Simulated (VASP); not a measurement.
# LaAg2Ge2 (I4/mmm) in VASP: single point with PBEsol

Aim: the single point of LaAg2Ge2 with PBEsol.

All numbers are computed with VASP 6.6.1; they aren't measurements. Logs are shortened: lines on timing, memory, paths and dates and some standing lists are left out, and cuts for length are marked.

## (1) The cell of the first run

It takes space group I4/mmm (No. 139, tetragonal). Conventional cell: a = 4.322 Å, b = 4.322 Å, c = 10.830 Å, α = 90.00°, β = 90.00°, γ = 90.00°. La (site symmetry 4/mmm) has 10 Ge at 3.29 to 4.19 Å and 8 Ag at 3.46 Å and 4 La at 4.32 Å within 4.4 Å. Ag (site symmetry -4m2) has 4 Ge at 2.62 Å and 4 Ag at 3.06 Å and 4 La at 3.46 Å within 3.5 Å. Within 3.3 Å of Ge (site symmetry 4mm) lie 1 Ge at 2.45 Å and 4 Ag at 2.62 Å and 4 La at 3.29 Å.

## (2) Single point, PBEsol

Input file INCAR:

```
PREC = Accurate
ENCUT = 520
EDIFF = 1E-7
ISMEAR = 0
SIGMA = 0.3
LREAL = F
LASPH = T
NELM = 100
ALGO = Normal
ISIF = 2
LWAVE = F
LCHARG = F
GGA = PS
NBANDS = 38
```

Input file KPOINTS:

```
Automatic mesh
0
Gamma
  12 12 12
```

Input file POSCAR:

```
LaAg2Ge2
1.0
   -2.1608560594      2.1608560594      5.4149525231
    2.1608560594     -2.1608560594      5.4149525231
    2.1608560594      2.1608560594     -5.4149525231
La Ag Ge
1 2 2
Direct
    0.0000000000      0.0000000000      0.0000000000
    0.7500000000      0.2500000000      0.5000000000
    0.2500000000      0.7500000000      0.5000000000
    0.3869375249      0.3869375249      0.0000000000
    0.6130624751      0.6130624751      0.0000000000
```

Potentials or basis: VASP PAW PBE potentials, release 64 (La, Ag, Ge_d).

Run with:

```
$ cat potpaw_PBE.64/La/POTCAR potpaw_PBE.64/Ag/POTCAR potpaw_PBE.64/Ge_d/POTCAR > POTCAR
$ mpirun -np 1 vasp_std > vasp.out
```

OUTCAR:

```text
PREC = Accurate
   ENCUT = 520
   EDIFF = 1E-7
   ISMEAR = 0
   LREAL = F
   LASPH = T
   NELM = 100
   ISIF = 2
   GGA = PS

 ion  position               nearest neighbor table
   1  0.000  0.000  0.000-   5 3.29   5 3.29   5 3.29   4 3.29   5 3.29   4 3.29   4 3.29   4 3.29
                             2 3.46   2 3.46   3 3.46   3 3.46   2 3.46   3 3.46   2 3.46   3 3.46
   2  0.750  0.250  0.500-   4 2.62   5 2.62   4 2.62   5 2.62   3 3.06   3 3.06   3 3.06   3 3.06
                             1 3.46   1 3.46   1 3.46   1 3.46
   3  0.250  0.750  0.500-   4 2.62   5 2.62   4 2.62   5 2.62   2 3.06   2 3.06   2 3.06   2 3.06
                             1 3.46   1 3.46   1 3.46   1 3.46
   4  0.387  0.387  0.000-   5 2.45   3 2.62   2 2.62   3 2.62   2 2.62   1 3.29   1 3.29   1 3.29
                             1 3.29
   5  0.613  0.613  0.000-   4 2.45   2 2.62   3 2.62   2 2.62   3 2.62   1 3.29   1 3.29   1 3.29
                             1 3.29

  LATTYP: Found a body centered tetragonal cell.
 ALAT       =     4.3217121188
 C/A-ratio  =     2.5059293050

  Lattice vectors:

 A1 = (  -2.1608560594,   2.1608560594,   5.4149525231)
 A2 = (   2.1608560594,  -2.1608560594,   5.4149525231)
 A3 = (   2.1608560594,   2.1608560594,  -5.4149525231)

Analysis of symmetry for initial positions (statically):
=====================================================================
 Subroutine PRICEL returns:
 Original cell was already a primitive cell.

 Routine SETGRP: Setting up the symmetry group for a
 body centered tetragonal supercell.

 Subroutine GETGRP returns: Found 16 space group operations
 (whereof 16 operations were pure point group operations)
 out of a pool of 16 trial point group operations.

The static configuration has the point symmetry D_4h.

Analysis of symmetry for dynamics (positions and initial velocities):
=====================================================================
 Subroutine PRICEL returns:
 Original cell was already a primitive cell.

 Routine SETGRP: Setting up the symmetry group for a
 body centered tetragonal supercell.

 Subroutine GETGRP returns: Found 16 space group operations
 (whereof 16 operations were pure point group operations)
 out of a pool of 16 trial point group operations.

The dynamic configuration has the point symmetry D_4h.

 Subroutine INISYM returns: Found 16 space group operations
 (whereof 16 operations are pure point group operations),
 and found     1 'primitive' translations

[... 99 lines left out ...]
   NELM   =    100;   NELMIN=  2; NELMDL= -5     # of ELM steps
   EDIFF  = 0.1E-06   stopping-criterion for ELM
   LREAL  =      F    real-space projection
   EDIFFG = 0.1E-05   stopping-criterion for IOM
   NSW    =      0    number of steps for IOM
   IBRION =     -1    ionic relax: 0-MD 1-quasi-New 2-CG
   NFREE  =      0    steps in history (QN), initial steepest desc. (CG)
   ISIF   =      2    stress and relaxation
   ISYM   =      2    0-nonsym 1-usesym 2-fastsym
   POTIM  = 0.5000    time-step for ionic-motion
   TEBEG  =    0.0;   TEEND  =   0.0 temperature during run
   PSTRESS=    0.0 pullay stress
   NELECT =      61.0000    total number of electrons
   NUPDOWN=      -1.0000    fix difference up-down
   EMIN   =  10.00;   EMAX   =-10.00  energy-range for DOS
   EFERMI =   0.00;   METHOD = LEGACY
   ISMEAR =     0;   SIGMA  =   0.30  broadening in eV -4-tet -1-fermi 0-gaus
   EFERMI_NEDOS =   21; number of points for ismear=-14 and -15
   IALGO  =     38    algorithm
   IMIX   =      4    mixing-type and parameters
     AMIX     =   0.40;   BMIX     =  1.00
     AMIX_MAG =   1.60;   BMIX_MAG =  1.00
  volume/ion in A,a.u.               =      20.23       136.50
  Fermi-wavevector in a.u.,A,eV,Ry     =   1.383193  2.613855 26.030964  1.913222
  Thomas-Fermi vector in A             =   2.507813
   LORBIT       =      0    0 simple, 1 ext, 2 COOP (PROOUT), +10 PAW based schemes
   GGA     = PS    functional components
   LHFCALC =     F    Hartree Fock is set to
   AEXX    =    0.0000 exact exchange contribution
   IVDW    =     0    specifies the selected vdW correction
   LEPSILON=     F    determine dielectric tensor
   LRPA    =     F    only Hartree local field effects (RPA)
 non-spin polarized calculation
 Gauss-broadening in eV      SIGMA  =   0.30
  energy-cutoff  :      520.00
  volume of cell :      101.14
 maximum number of plane-waves:      2764
 NGX is ok and might be reduce to    48
   NGX = 23   NGY = 23   NGZ = 23

 number of electron      60.9999996 magnetization

 Free energy of the ion-electron system (eV)
  ---------------------------------------------------
  ext. energy  EPLUGINS =         0.00000000
  ---------------------------------------------------
  free energy    TOTEN  =       -24.47705204 eV

  energy without entropy =      -24.42038663  energy(sigma->0) =      -24.44871933

 E-fermi :   8.3841     XC(G=0): -11.4872

 val. band max:        8.3609308471   @ k =  -0.0833   0.2500   0.0833
 cond. band min:       8.3978452503   @ k =   0.5000   0.0000  -0.0000
 fundamental gap:      0.0369144032
 Fermi energy:         8.3840543695

 k-point     1 :       0.0000    0.0000    0.0000
  band No.  band energies     occupation
      1     -24.3413      2.00000
      2     -16.1275      2.00000
      3     -16.0357      2.00000
      4     -16.0357      2.00000
      5     -15.9505      2.00000
      6     -15.9474      2.00000
[... 973 lines left out ...]
     37      10.5099      0.00000
     38      10.5131      0.00000

 [... further k-points ...]
[... 5 lines left out ...]
  --------------------------------------------------------------------------------------
  -------------------------------------------------------------------------------------
  Total       -0.0490976     -0.0490976     -0.0337417      0.0000000      0.0000000      0.0000000
  in kB       -0.7777946     -0.7777946     -0.5345289      0.0000000      0.0000000      0.0000000
  external PRESSURE =      -0.6967060 kB  Pullay stress =       0.0000000 kB

 VOLUME and BASIS-vectors are now :
 -----------------------------------------------------------------------------
  energy-cutoff  :      520.00
  volume of cell :      101.14
      direct lattice vectors                 reciprocal lattice vectors
    -2.160856059  2.160856059  5.414952523     0.000000000  0.231389776  0.092336913
     2.160856059 -2.160856059  5.414952523     0.231389776  0.000000000  0.092336913
     2.160856059  2.160856059 -5.414952523     0.231389776  0.231389776  0.000000000

 POSITION                                       TOTAL-FORCE (eV/Angst)
 -----------------------------------------------------------------------------------
      0.00000      0.00000      0.00000        -0.000000     -0.000000      0.000000
      0.00000      2.16086      2.70748        -0.000000     -0.000000      0.000000
      2.16086      0.00000      2.70748        -0.000000     -0.000000      0.000000
      0.00000      0.00000      4.19050         0.000000      0.000000      0.006315
      0.00000      0.00000      6.63941         0.000000      0.000000     -0.006315
 -----------------------------------------------------------------------------------
    total drift:                               -0.000000     -0.000000      0.000000

  FREE ENERGIE OF THE ION-ELECTRON SYSTEM (eV)
  ---------------------------------------------------
  free  energy   TOTEN  =       -24.4770520417 eV

  energy  without entropy=      -24.4203866267  energy(sigma->0) =      -24.44871933
```

stdout:

```text
POSCAR found type information on POSCAR LaAgGe
 POSCAR found :  3 types and       5 ions
 scaLAPACK will be used
 -----------------------------------------------------------------------------
|                                                                             |
|                                                                             |
|     You enforced a specific xc type in the INCAR file but a different       |
|     I HOPE YOU KNOW WHAT YOU ARE DOING!                                     |
|                                                                             |
 -----------------------------------------------------------------------------

 LDA part: xc-table for (Slater+PW92), standard interpolation
 POSCAR, INCAR and KPOINTS ok, starting setup
 FFT: planning ... GRIDC
 FFT: planning ... GRID_SOFT
 FFT: planning ... GRID
 WAVECAR not read
 entering main loop
```

Wall time 24 min (1 thread of Intel Xeon Platinum 8259CL at 2.50GHz (Skylake/Cascade Lake), shared host); peak memory 0.82 GiB.

Results:

```yaml
Free_energy: -24.4771 eV
Pressure: -0.1 GPa
Largest_force: 0.006 eV/Å
Band_gap_on_the_k_mesh: zero (an odd number of electrons rules out a gap without spin polarisation)
```

Forces in eV/Å, atoms in the order of the input:
```
La   0.000  0.000  0.000
Ag   0.000  0.000  0.000
Ag   0.000  0.000  0.000
Ge   0.000  0.000  0.006
Ge   0.000  0.000 -0.006
```

Caveat: so wide a smearing shifts energies and pressures; the PAW data sets were made with another functional, which shifts forces and pressure a little; spin-orbit coupling is left out, which moves the levels of the heavy elements.

The gap in the log of VASP goes by the Fermi energy; the results here count the filled bands.